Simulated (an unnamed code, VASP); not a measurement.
# Cross-check of AlP between VASP and the unnamed code, part 3 of 3

Aim: how closely do two programs agree when they are given the same cell, functional and k mesh? The cell is taken from a series of runs on this material, whose earlier steps may have relaxed, scaled, displaced or heated it; both programs get it as it stands.

VASP 6.6.1 and the unnamed code.

So far: Starting point; the unnamed code: zone-centre phonons, LDA, pair 1; VASP: zone-centre phonons, LDA, pair 1; Differences.

### Step 5. VASP: zone-centre phonons, LDA, pair 2

Level of this step: LDA; plane waves and PAW (Al, P) (VASP).

Second derivatives magnify differences that forces hide, and they need a tight electronic threshold. The cell compared in this pair holds 38.87 Å³, against 38.43 Å³ for the pair before.

File INCAR:

```
SYSTEM = AlP
PREC = Accurate
ENCUT = 500
EDIFF = 1E-08
NELM = 120
ISMEAR = 0
SIGMA = 0.01
LREAL = .FALSE.
ALGO = Normal
GGA = CA
NBANDS = 10
LORBIT = 11
LWAVE = .FALSE.
LCHARG = .FALSE.
ISIF = 2
IBRION = 8
LEPSILON = .TRUE.
LASPH = .TRUE.
GGA_COMPAT = .FALSE.
EFERMI = MIDGAP
KPAR = 2
```

File POSCAR:

```
AlP
1.0
    0.0000000000      2.6354405411      2.7983922978
    2.6354405411      0.0000000000      2.7983922978
    2.6354405411      2.6354405411      0.0000000000
Al P
1 1
Direct
    0.0000000000      0.0000000000      0.0000000000
    0.7500000000      0.7500000000      0.7500000000
```

File KPOINTS:

```
Automatic mesh
0
Gamma
12 12 12
0 0 0
```

The projector-augmented-wave data sets are Al and P (LDA family, release 64).

The run is started by

```
$ mpirun -np 2 vasp_std
```

Numbers of over 12 decimals in the logs are rounded to 6 here.

The program printed:

```text
[... set-up lines as in an earlier step ...]
 entering main loop
       N       E                     dE             d eps       ncg     rms          rms(c)
DAV:   1     0.105770949963E+02    0.10577E+02   -0.31319E+03  3300   0.596E+02
DAV:   2    -0.110171192664E+02   -0.21594E+02   -0.20621E+02  4312   0.930E+01
DAV:   3    -0.118292974218E+02   -0.81218E+00   -0.81074E+00  4116   0.180E+01
DAV:   4    -0.118350786682E+02   -0.57812E-02   -0.57805E-02  4116   0.183E+00
[...]
DAV:  11    -0.113816675522E+02   -0.21528E-05   -0.54099E-06  3832   0.133E-02    0.155E-02
DAV:  12    -0.113816672461E+02    0.30616E-06   -0.17752E-06  3590   0.578E-03    0.202E-03
DAV:  13    -0.113816672406E+02    0.54461E-08   -0.55728E-08  3772   0.143E-03
   1 F= -.11381667E+02 E0= -.11381667E+02  d E =0.000000E+00
 Linear response reoptimize wavefunctions to high precision
DAV:   1    -0.113816672395E+02    0.11507E-08   -0.35713E-09  3684   0.319E-04
DAV:   2    -0.113816672395E+02    0.47748E-11   -0.39462E-11  1882   0.467E-05
 Linear response G [H, r] |phi>, progress :
  Direction:   1
[...]
RMM:  12    -0.496091486115E-01    0.41477E-08    0.20175E-08 12757   0.843E-06    0.316E-07
 first order change of Fermi-energy   0.47727E-04
 force on displaced ion       2 direction 1 : -10.796  -0.000   0.000
 Born effective charge ion    2 direction 1 :  -2.134   0.000   0.000
 Linear response progress:
  Degree of freedom:   4/  4
       N       E                     dE             d eps       ncg     rms          rms(c)
RMM:   1    -0.506625203464E-01   -0.50663E-01    0.42133E-02 12917   0.149E+00
RMM:   2    -0.495661126759E-01    0.10964E-02   -0.10976E-03  8703   0.222E-01    0.125E-01
RMM:   3    -0.498413494822E-01   -0.27524E-03   -0.19043E-04  8927   0.656E-02    0.647E-02
RMM:   4    -0.503349586990E-01   -0.49361E-03   -0.12245E-04  8958   0.491E-02    0.154E-02
[...]
RMM:   9    -0.503390605578E-01    0.30952E-06   -0.44409E-10  9576   0.794E-05    0.156E-05
RMM:  10    -0.503391494095E-01   -0.88852E-07   -0.54442E-09  9965   0.223E-05    0.910E-06
RMM:  11    -0.503391552260E-01   -0.58166E-08    0.51709E-09  9613   0.141E-05    0.353E-06
 first order change of Fermi-energy  -0.93641E+00
 force on displaced ion       2 direction 3 :   0.000   0.000 -11.380
 Born effective charge ion    2 direction 3 :   0.000   0.000  -2.354
 Born effective charges drift removed
 Linear response finished
```

From OUTCAR (step 5):

```text
  Total        1.0536296      1.0536296      0.0175267      0.0000000     -0.0000000      0.0000000
  in kB       43.4263697     43.4263697      0.7223815      0.0000000     -0.0000000      0.0000000
  external PRESSURE =      29.1917070 kB  Pullay stress =       0.0000000 kB

 POSITION                                       TOTAL-FORCE (eV/Angst)
 -----------------------------------------------------------------------------------
      0.00000      0.00000      0.00000        -0.000000     -0.000000      0.000000
      3.95316      3.95316      4.19759         0.000000      0.000000      0.000000
 -----------------------------------------------------------------------------------
    total drift:                                0.000000      0.000000     -0.000000

 MACROSCOPIC STATIC DIELECTRIC TENSOR (including local field effects in DFT)
 ------------------------------------------------------
           8.281509     0.000000     0.000000
           0.000000     8.281509    -0.000000
           0.000000     0.000000     8.606830
 ------------------------------------------------------

 MACROSCOPIC STATIC DIELECTRIC TENSOR IONIC CONTRIBUTION
 ------------------------------------------------------
           1.961219     0.000000     0.000000
           0.000000     1.961219     0.000000
           0.000000     0.000000     2.263864
 ------------------------------------------------------

[... 1 part as in an earlier step ...]

[... 1 further part left out ...]
```

### Step 6. The unnamed code: zone-centre phonons, LDA, pair 2

The same cell, functional (in two slightly different forms) and mesh now go to the unnamed code, which takes its cutoff from its data sets.

The cell is taken from a series of runs on this material, whose earlier steps may have relaxed, scaled, displaced or heated it; both programs get it as it stands.

File input.yaml:

```yaml
crystal:
  lattice:
    - [0.0, 2.6354405411, 2.7983922978]
    - [2.6354405411, 0.0, 2.7983922978]
    - [2.6354405411, 2.6354405411, 0.0]
  atoms:
    - { symbol: Al, position: [0.0, 0.0, 0.0] }
    - { symbol: P, position: [0.75, 0.75, 0.75] }
kpoints:
  mp_grid: { grid: [12, 12, 12] }
hamiltonian:
  xc: lda
  pseudopotentials: { kind: paw, paw: { folder: soft_1 }, xc_functional: pbe }
scf:
  occupations: { method: fixed }
output:
  eigenvalues: true
phonons:
  method: dfpt
  dielectric: true
  rigid_motions: translations
```

The run is started by

```
$ dft run input.yaml --threads 4 --pin off --max-ram 10240MiB --backend cpu --events-out ev --progress --plain --runs-dir out
```

The program printed:

```text
[...]
Crystal: 2 atoms, lattice volume = 38.873 Å³
Basis set: ecut = 420 eV, 773 PW (Γ), exchange–correlation on 54×54×54 points (8 copies of the dense FFT grid, shifted against one another)
Bands: 8, of which v1, the nominal top of the filled ones, is band 4 counted from 1 (3 counted from 0)
Symmetry: 8 space group operations
k-points: 868 of 1728 (irreducible under 1 space group operation, time reversal used)
[...]
optical modes at Γ + LO–TO along q̂ = [1.0000, 0.0000, 0.0000]:
      ω (cm⁻¹)  modes    IR ((D/Å)²/amu)
[...]
optical modes at Γ + LO–TO along q̂ = [0.0000, 1.0000, 0.0000]:
      ω (cm⁻¹)  modes    IR ((D/Å)²/amu)
[...]
462.69      1             8.9046
        501.69      1             7.3053
  optical modes at Γ + LO–TO along q̂ = [0.0000, 0.0000, 1.0000]:
      ω (cm⁻¹)  modes    IR ((D/Å)²/amu)
        450.70      2            14.6106
        520.57      1             8.9046
[key lines of the parts left out:]
SCF converged after 8 iterations
Free energy (F): -1240.010130 eV
Fermi energy:    5.417099 eV
```

The job ended after 36 s (4 threads of Intel Xeon Platinum 8488C (Sapphire Rapids), shared host; peak memory 1.1 GiB).

### Step 7. Comparison

The two programs side by side:

| quantity | unnamed code | VASP | difference |
| --- | --- | --- | --- |
| ε∞ xx | 8.25 | 8.28 | -0.34 % |
| ε∞ yy | 8.25 | 8.28 | -0.34 % |
| ε∞ zz | 8.58 | 8.61 | -0.25 % |
| Born charge of Al1 (mean of the diagonal) (e) | 2.21 | 2.21 | 0.00 |
| Born charge of P2 (mean of the diagonal) (e) | -2.21 | -2.21 | 0.00 |
| optical mode 1 to 2 (cm⁻¹) | 450.7 | 451.3 | -0.12 % |
| optical mode 3 (cm⁻¹) | 462.7 | 463.3 | -0.14 % |

Modes are paired by rising frequency, not by their patterns, so a pair may set unlike modes beside each other; they are those without the splitting of longitudinal modes.

### Step 8. Summary of results

| Item | Value |
| --- | --- |
| r.m.s. difference of the optical zone-centre modes, each program's sorted by frequency (zone-centre phonons, LDA, pair 1) | 0.64 cm⁻¹ |
| r.m.s. difference of the optical zone-centre modes, each program's sorted by frequency (zone-centre phonons, LDA, pair 2) | 0.58 cm⁻¹ |

The r.m.s. difference of the optical zone-centre modes, each program's sorted by frequency is 0.64 cm⁻¹ (zone-centre phonons, LDA, pair 1). Such differences can come from data sets, numerical settings and the points named under the comparisons, not from the functional's error against experiment.

[Lines on the potential files, build, host, timing and source positions are cut from VASP's logs without a mark.]

[Logs are printed without paths, hosts, clocks, repeated set-up lines and the standing remarks that a program may print on its own settings, such as how far it seeks lower states.]

[Hosts, paths, dates, database ids (printed as entryN), source tags and the programs' standing remarks are cut or masked in the printed files.]

[VASP runs that did not converge can be left out without a line of their own.]
